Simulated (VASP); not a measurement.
# ReOs (P-6m2) in VASP: a series of runs

ReOs is run at these levels: PBEsol; tasks: single point.

Everything below comes from runs of VASP 6.6.1. Logs are shortened: lines on timing, memory, paths and dates and some standing lists are left out, and cuts for length are marked.

## Step 1: The cell of the first run

It takes space group P-6m2 (No. 187, hexagonal). The conventional cell has a = 2.757 Å, b = 2.757 Å, c = 4.382 Å, α = 90.00°, β = 90.00°, γ = 120.00°. Within 3.6 Å of Re (site symmetry -6m2) lie 6 Os at 2.71 Å and 6 Re at 2.76 Å. Os (site symmetry -6m2) has 6 Re at 2.71 Å and 6 Os at 2.76 Å within 3.6 Å.

## Step 2: Single point, PBEsol, collinear spin

Contents of INCAR:

```
ALGO = Normal ; EDIFF = 1E-7
ENCUT = 520 ; GGA = PS
ISIF = 2 ; ISMEAR = -1
ISPIN = 2 ; LASPH = T
LCHARG = F ; LMAXMIX = 4
LORBIT = 11 ; LREAL = F
LWAVE = F ; MAGMOM = 0.3 0.3
NBANDS = 18 ; NELM = 150
NUPDOWN = 0.6 ; PREC = Accurate
SIGMA = 0.05
```

Contents of KPOINTS:

```
k-points
0
Gamma
  14 14 8
```

Contents of POSCAR:

```
ReOs
1.0
    2.7573303527      0.0000000000      0.0000000000
   -1.3786651764      2.3879181321      0.0000000000
    0.0000000000      0.0000000000      4.3824281800
Re Os
1 1
Direct
    0.6666666667      0.3333333333      0.5000000000
    0.0000000000      0.0000000000      0.0000000000
```

Potentials or basis: VASP PAW PBE potentials, release 64 (Re, Os).

Run with:

```sh
cat potpaw_PBE.64/Re/POTCAR potpaw_PBE.64/Os/POTCAR > POTCAR
mpirun -np 1 vasp_std > vasp.out
```

OUTCAR:

```text
EDIFF = 1E-7
   ENCUT = 520
   GGA = PS
   ISIF = 2
   ISMEAR = -1
   ISPIN = 2
   LASPH = T
   LORBIT = 11
   LREAL = F
   NELM = 150
   NUPDOWN = 0.6
   PREC = Accurate

 ion  position               nearest neighbor table
   1  0.667  0.333  0.500-   2 2.71   2 2.71   2 2.71   2 2.71   2 2.71   2 2.71
   2  0.000  0.000  0.000-   1 2.71   1 2.71   1 2.71   1 2.71   1 2.71   1 2.71

  LATTYP: Found a hexagonal cell.
 ALAT       =     2.7573303527
 C/A-ratio  =     1.5893736402

  Lattice vectors:

 A1 = (   2.7573303527,   0.0000000000,   0.0000000000)
 A2 = (  -1.3786651764,   2.3879181321,   0.0000000000)
 A3 = (   0.0000000000,   0.0000000000,   4.3824281800)

Analysis of symmetry for initial positions (statically):
=====================================================================
 Subroutine PRICEL returns:
 Original cell was already a primitive cell.

 Routine SETGRP: Setting up the symmetry group for a
 hexagonal supercell.

 Subroutine GETGRP returns: Found 12 space group operations
 (whereof 12 operations were pure point group operations)
 out of a pool of 24 trial point group operations.

The static configuration has the point symmetry D_3h.

Analysis of symmetry for dynamics (positions and initial velocities):
=====================================================================
 Subroutine PRICEL returns:
 Original cell was already a primitive cell.

 Routine SETGRP: Setting up the symmetry group for a
 hexagonal supercell.

 Subroutine GETGRP returns: Found 12 space group operations
 (whereof 12 operations were pure point group operations)
 out of a pool of 24 trial point group operations.

The dynamic configuration has the point symmetry D_3h.

Analysis of structural, dynamic, and magnetic symmetry:
=====================================================================
 Subroutine PRICEL returns:
 Original cell was already a primitive cell.

 Routine SETGRP: Setting up the symmetry group for a
 hexagonal supercell.

 Subroutine GETGRP returns: Found 12 space group operations
 (whereof 12 operations were pure point group operations)
 out of a pool of 24 trial point group operations.

The overall configuration has the point symmetry D_3h.

 Subroutine INISYM returns: Found 12 space group operations
 (whereof 12 operations are pure point group operations),
 and found     1 'primitive' translations

----------------------------------------------------------------------------------------

                                     Primitive cell

  volume of cell :      28.8551

  direct lattice vectors                    reciprocal lattice vectors
     2.757330353  0.000000000  0.000000000     0.362669638  0.209387413  0.000000000
    -1.378665176  2.387918132  0.000000000     0.000000000  0.418774826  0.000000000
     0.000000000  0.000000000  4.382428180     0.000000000  0.000000000  0.228184002

  length of vectors
     2.757330353  2.757330353  4.382428180     0.418774826  0.418774826  0.228184002

  position of ions in fractional coordinates (direct lattice)
     0.666666667  0.333333333  0.500000000
     0.000000000  0.000000000  0.000000000

  ion indices of the primitive-cell ions
   primitive index   ion index
                 1           1
                 2           2

----------------------------------------------------------------------------------------

 KPOINTS: k-points

Automatic generation of k-mesh.
 Grid dimensions read from file:
 generate k-points for:   14   14    8

 Generating k-lattice:

  Cartesian coordinates                     Fractional coordinates (reciprocal lattice)
     0.025904974  0.014956244  0.000000000     0.071428571  0.000000000  0.000000000
     0.000000000  0.029912488  0.000000000     0.000000000  0.071428571  0.000000000
     0.000000000  0.000000000  0.028523000     0.000000000  0.000000000  0.125000000

  Length of vectors
     0.029912488  0.029912488  0.028523000

  Shift w.r.t. Gamma in fractional coordinates (k-lattice)
     0.000000000  0.000000000  0.000000000

 Subroutine IBZKPT returns following result:
 ===========================================

 Found    120 irreducible k-points:

 Following reciprocal coordinates:
            Coordinates               Weight
  0.000000  0.000000  0.000000      1.000000
  0.071429  0.000000  0.000000      6.000000
  0.142857  0.000000  0.000000      6.000000
  0.214286  0.000000  0.000000      6.000000
  0.285714  0.000000  0.000000      6.000000
  0.357143  0.000000  0.000000      6.000000
[... 16 lines left out ...]
  0.285714  0.285714  0.000000      6.000000
  0.357143  0.285714  0.000000      6.000000
 [... further k-points ...]
   k-points           NKPTS =    120   k-points in BZ     NKDIM =    120   number of bands    NBANDS=     18
   number of dos      NEDOS =    301   number of ions     NIONS =      2
   total plane-waves  NPLWV =  20736
   dimension x,y,z NGX =    24 NGY =   24 NGZ =   36
   dimension x,y,z NGXF=    48 NGYF=   48 NGZF=   72
   ions per type =               1   1
   NGX,Y,Z   is equivalent  to a cutoff of  14.47, 14.47, 13.66 a.u.
   NGXF,Y,Z  is equivalent  to a cutoff of  28.94, 28.94, 27.31 a.u.
 SYSTEM =  unknown system
   PREC   = accura    normal or accurate (medium, high low for compatibility)
   ISTART =      0    job   : 0-new  1-cont  2-samecut
   ICHARG =      2    charge: 1-file 2-atom 10-const
   ISPIN  =      2    spin polarized calculation?
   LNONCOLLINEAR =      F non collinear calculations
   LSORBIT =      F    spin-orbit coupling
   LASPH  =      T    aspherical Exc in radial PAW
   ENCUT  =  520.0 eV  38.22 Ry    6.18 a.u.   5.13  5.13  8.15*2*pi/ulx,y,z
   NELM   =    150;   NELMIN=  2; NELMDL= -5     # of ELM steps
   EDIFF  = 0.1E-06   stopping-criterion for ELM
   LREAL  =      F    real-space projection
   EDIFFG = 0.1E-05   stopping-criterion for IOM
   NSW    =      0    number of steps for IOM
   IBRION =     -1    ionic relax: 0-MD 1-quasi-New 2-CG
   NFREE  =      0    steps in history (QN), initial steepest desc. (CG)
   ISIF   =      2    stress and relaxation
   ISYM   =      2    0-nonsym 1-usesym 2-fastsym
   POTIM  = 0.5000    time-step for ionic-motion
   TEBEG  =    0.0;   TEEND  =   0.0 temperature during run
   PSTRESS=    0.0 pullay stress
   NELECT =      15.0000    total number of electrons
   NUPDOWN=       0.6000    fix difference up-down
   EMIN   =  10.00;   EMAX   =-10.00  energy-range for DOS
   EFERMI =   0.00;   METHOD = LEGACY
   ISMEAR =    -1;   SIGMA  =   0.05  broadening in eV -4-tet -1-fermi 0-gaus
   EFERMI_NEDOS =   21; number of points for ismear=-14 and -15
   IALGO  =     38    algorithm
   IMIX   =      4    mixing-type and parameters
     AMIX     =   0.40;   BMIX     =  1.00
     AMIX_MAG =   1.60;   BMIX_MAG =  1.00
  volume/ion in A,a.u.               =      14.43        97.36
  Fermi-wavevector in a.u.,A,eV,Ry     =   1.316328  2.487500 23.575091  1.732720
  Thomas-Fermi vector in A             =   2.446448
   LORBIT       =     11    0 simple, 1 ext, 2 COOP (PROOUT), +10 PAW based schemes
   GGA     = PS    functional components
   LHFCALC =     F    Hartree Fock is set to
   AEXX    =    0.0000 exact exchange contribution
   IVDW    =     0    specifies the selected vdW correction
   LEPSILON=     F    determine dielectric tensor
   LRPA    =     F    only Hartree local field effects (RPA)
 spin polarized calculation
  energy-cutoff  :      520.00
  volume of cell :       28.86
 maximum number of plane-waves:       808
 NGX is ok and might be reduce to    24
   NGX = 11   NGY = 11   NGZ = 17

 number of electron      15.0000000 magnetization       0.6000000

 Free energy of the ion-electron system (eV)
  ---------------------------------------------------
  ext. energy  EPLUGINS =         0.00000000
  ---------------------------------------------------
  free energy    TOTEN  =       -25.67189534 eV

  energy without entropy =      -25.66179597  energy(sigma->0) =      -25.66684565

 E-fermi :   8.0366     XC(G=0): -13.9520

 val. band max:        8.7682951898   @ k =   0.2857   0.0714   0.2500
 cond. band min:       8.0439604223   @ k =   0.3571   0.2857   0.5000
 fundamental gap:     -0.7243347675
 Fermi energy:         8.7732431305

 spin component 1

 k-point     1 :       0.0000    0.0000    0.0000
  band No.  band energies     occupation
      1      -2.0468      1.00000
      2       1.1645      1.00000
      3       5.8273      1.00000
      4       5.8273      1.00000
      5       6.2169      1.00000
      6       7.0501      1.00000
[... 10 lines left out ...]
     17      30.8378      0.00000
     18      31.0671      0.00000
[... 463 lines left out ...]
 k-point    24 :       0.3571    0.2857    0.0000
  band No.  band energies     occupation
      1       2.4855      1.00000
      2       3.3808      1.00000
      3       3.6071      1.00000
      4       4.4026      1.00000
      5       5.2941      1.00000
      6       5.9039      1.00000
[... 10 lines left out ...]
     17      24.7424      0.00000
     18      24.7592      0.00000

 [... further k-points ...]

 spin component 2

 k-point     1 :       0.0000    0.0000    0.0000
  band No.  band energies     occupation
      1      -1.9063      1.00000
      2       1.3188      1.00000
      3       6.0050      1.00000
      4       6.0050      1.00000
      5       6.3872      1.00000
      6       7.2525      1.00000
[... 10 lines left out ...]
     17      31.0163      0.00000
     18      31.0706      0.00000
[... 463 lines left out ...]
 k-point    24 :       0.3571    0.2857    0.0000
  band No.  band energies     occupation
      1       2.6597      1.00000
      2       3.5358      1.00000
      3       3.7646      1.00000
      4       4.5542      1.00000
      5       5.4541      1.00000
      6       6.1047      1.00000
[... 10 lines left out ...]
     17      24.8940      0.00000
     18      24.9065      0.00000

 [... further k-points ...]

------------------------ aborting loop because EDIFF is reached ----------------------------------------

  FORCE on cell =-STRESS in cart. coord.  units (eV):
  Direction    XX          YY          ZZ          XY          YZ          ZX
  --------------------------------------------------------------------------------------
  -------------------------------------------------------------------------------------
  Total       -0.9840580     -0.9840580     -1.1192880      0.0000000     -0.0000000     -0.0000000
  in kB      -54.6396921    -54.6396921    -62.1483205      0.0000000     -0.0000000     -0.0000000
  external PRESSURE =     -57.1425682 kB  Pullay stress =       0.0000000 kB

 VOLUME and BASIS-vectors are now :
 -----------------------------------------------------------------------------
  energy-cutoff  :      520.00
  volume of cell :       28.86
      direct lattice vectors                 reciprocal lattice vectors
     2.757330353  0.000000000  0.000000000     0.362669638  0.209387413  0.000000000
    -1.378665176  2.387918132  0.000000000     0.000000000  0.418774826  0.000000000
     0.000000000  0.000000000  4.382428180     0.000000000  0.000000000  0.228184002

 POSITION                                       TOTAL-FORCE (eV/Angst)
 -----------------------------------------------------------------------------------
      1.37867      0.79597      2.19121         0.000000      0.000000      0.000000
      0.00000      0.00000      0.00000        -0.000000      0.000000      0.000000
 -----------------------------------------------------------------------------------
    total drift:                               -0.000000      0.000000      0.000000

  FREE ENERGIE OF THE ION-ELECTRON SYSTEM (eV)
  ---------------------------------------------------
  free  energy   TOTEN  =       -25.6718953364 eV

  energy  without entropy=      -25.6617959681  energy(sigma->0) =      -25.66684565

 total charge

# of ion       s       p       d       tot
------------------------------------------
    1        0.619   0.687   4.845   6.150
    2        0.662   0.766   6.024   7.452
--------------------------------------------------
tot          1.281   1.452  10.869  13.602

 magnetization (x)

# of ion       s       p       d       tot
------------------------------------------
    1        0.004   0.029   0.287   0.319
    2        0.001   0.026   0.225   0.252
--------------------------------------------------
tot          0.005   0.055   0.512   0.572
```

It took 4.3 min on 1 thread of Oxide Virtual Turin-like, shared host; peak memory 0.21 GiB.

What came out:

```
Free energy                                           : -25.6719 eV
Pressure                                              : -5.7 GPa
Net moment                                            : 0.60 μB per cell
Site moments                                          : Re +0.32; Os +0.25 μB
Valence electrons inside the program's atomic spheres : Re 6.15; Os 7.45
```

Caveat: the cell stands under tension; the PAW data sets were made with another functional, which shifts forces and pressure a little; spin-orbit coupling is left out, which moves the levels of the heavy elements; the total moment is fixed, so each spin has its own Fermi level and the state may be an excited one.

## Step 3: Single point, PBEsol, collinear spin

Contents of INCAR:

```
PREC = Accurate
ENCUT = 520
EDIFF = 1E-7
ISMEAR = -1
SIGMA = 0.05
LREAL = False
LASPH = True
NELM = 150
ALGO = Normal
ISIF = 2
LWAVE = False
LCHARG = False
ISPIN = 2
MAGMOM = 0.5 0.5
LORBIT = 11
NUPDOWN = 1.0
LMAXMIX = 4
GGA = PS
NBANDS = 18
```

Contents of KPOINTS:

```
regular mesh
0
Gamma
  14 14 8
```

POSCAR is that of step 2.

Potentials or basis: VASP PAW PBE potentials, release 64 (Re, Os).

Run with:

```sh
cat potpaw_PBE.64/Re/POTCAR potpaw_PBE.64/Os/POTCAR > POTCAR
mpirun -np 1 vasp_std > vasp.out
```

Wall time 3.9 min (1 thread of Oxide Virtual Turin-like, shared host); peak memory 0.22 GiB.

Results (log left out):

| Item | Value |
| --- | --- |
| Free energy | -25.4701 eV |
| Pressure | -3.9 GPa |
| Net moment | 1.00 μB per cell |
| Site moments | Re +0.52; Os +0.43 μB |
| Valence electrons inside the program's atomic spheres | Re 6.15; Os 7.45 |

Stress tensor (GPa, compression positive):
```
-4.32  0.00  0.00
 0.00 -4.32  0.00
 0.00  0.00 -2.92
```

Caveat: the cell stands under tension; the PAW data sets were made with another functional, which shifts forces and pressure a little; spin-orbit coupling is left out, which moves the levels of the heavy elements; the total moment is fixed, so each spin has its own Fermi level and the state may be an excited one.
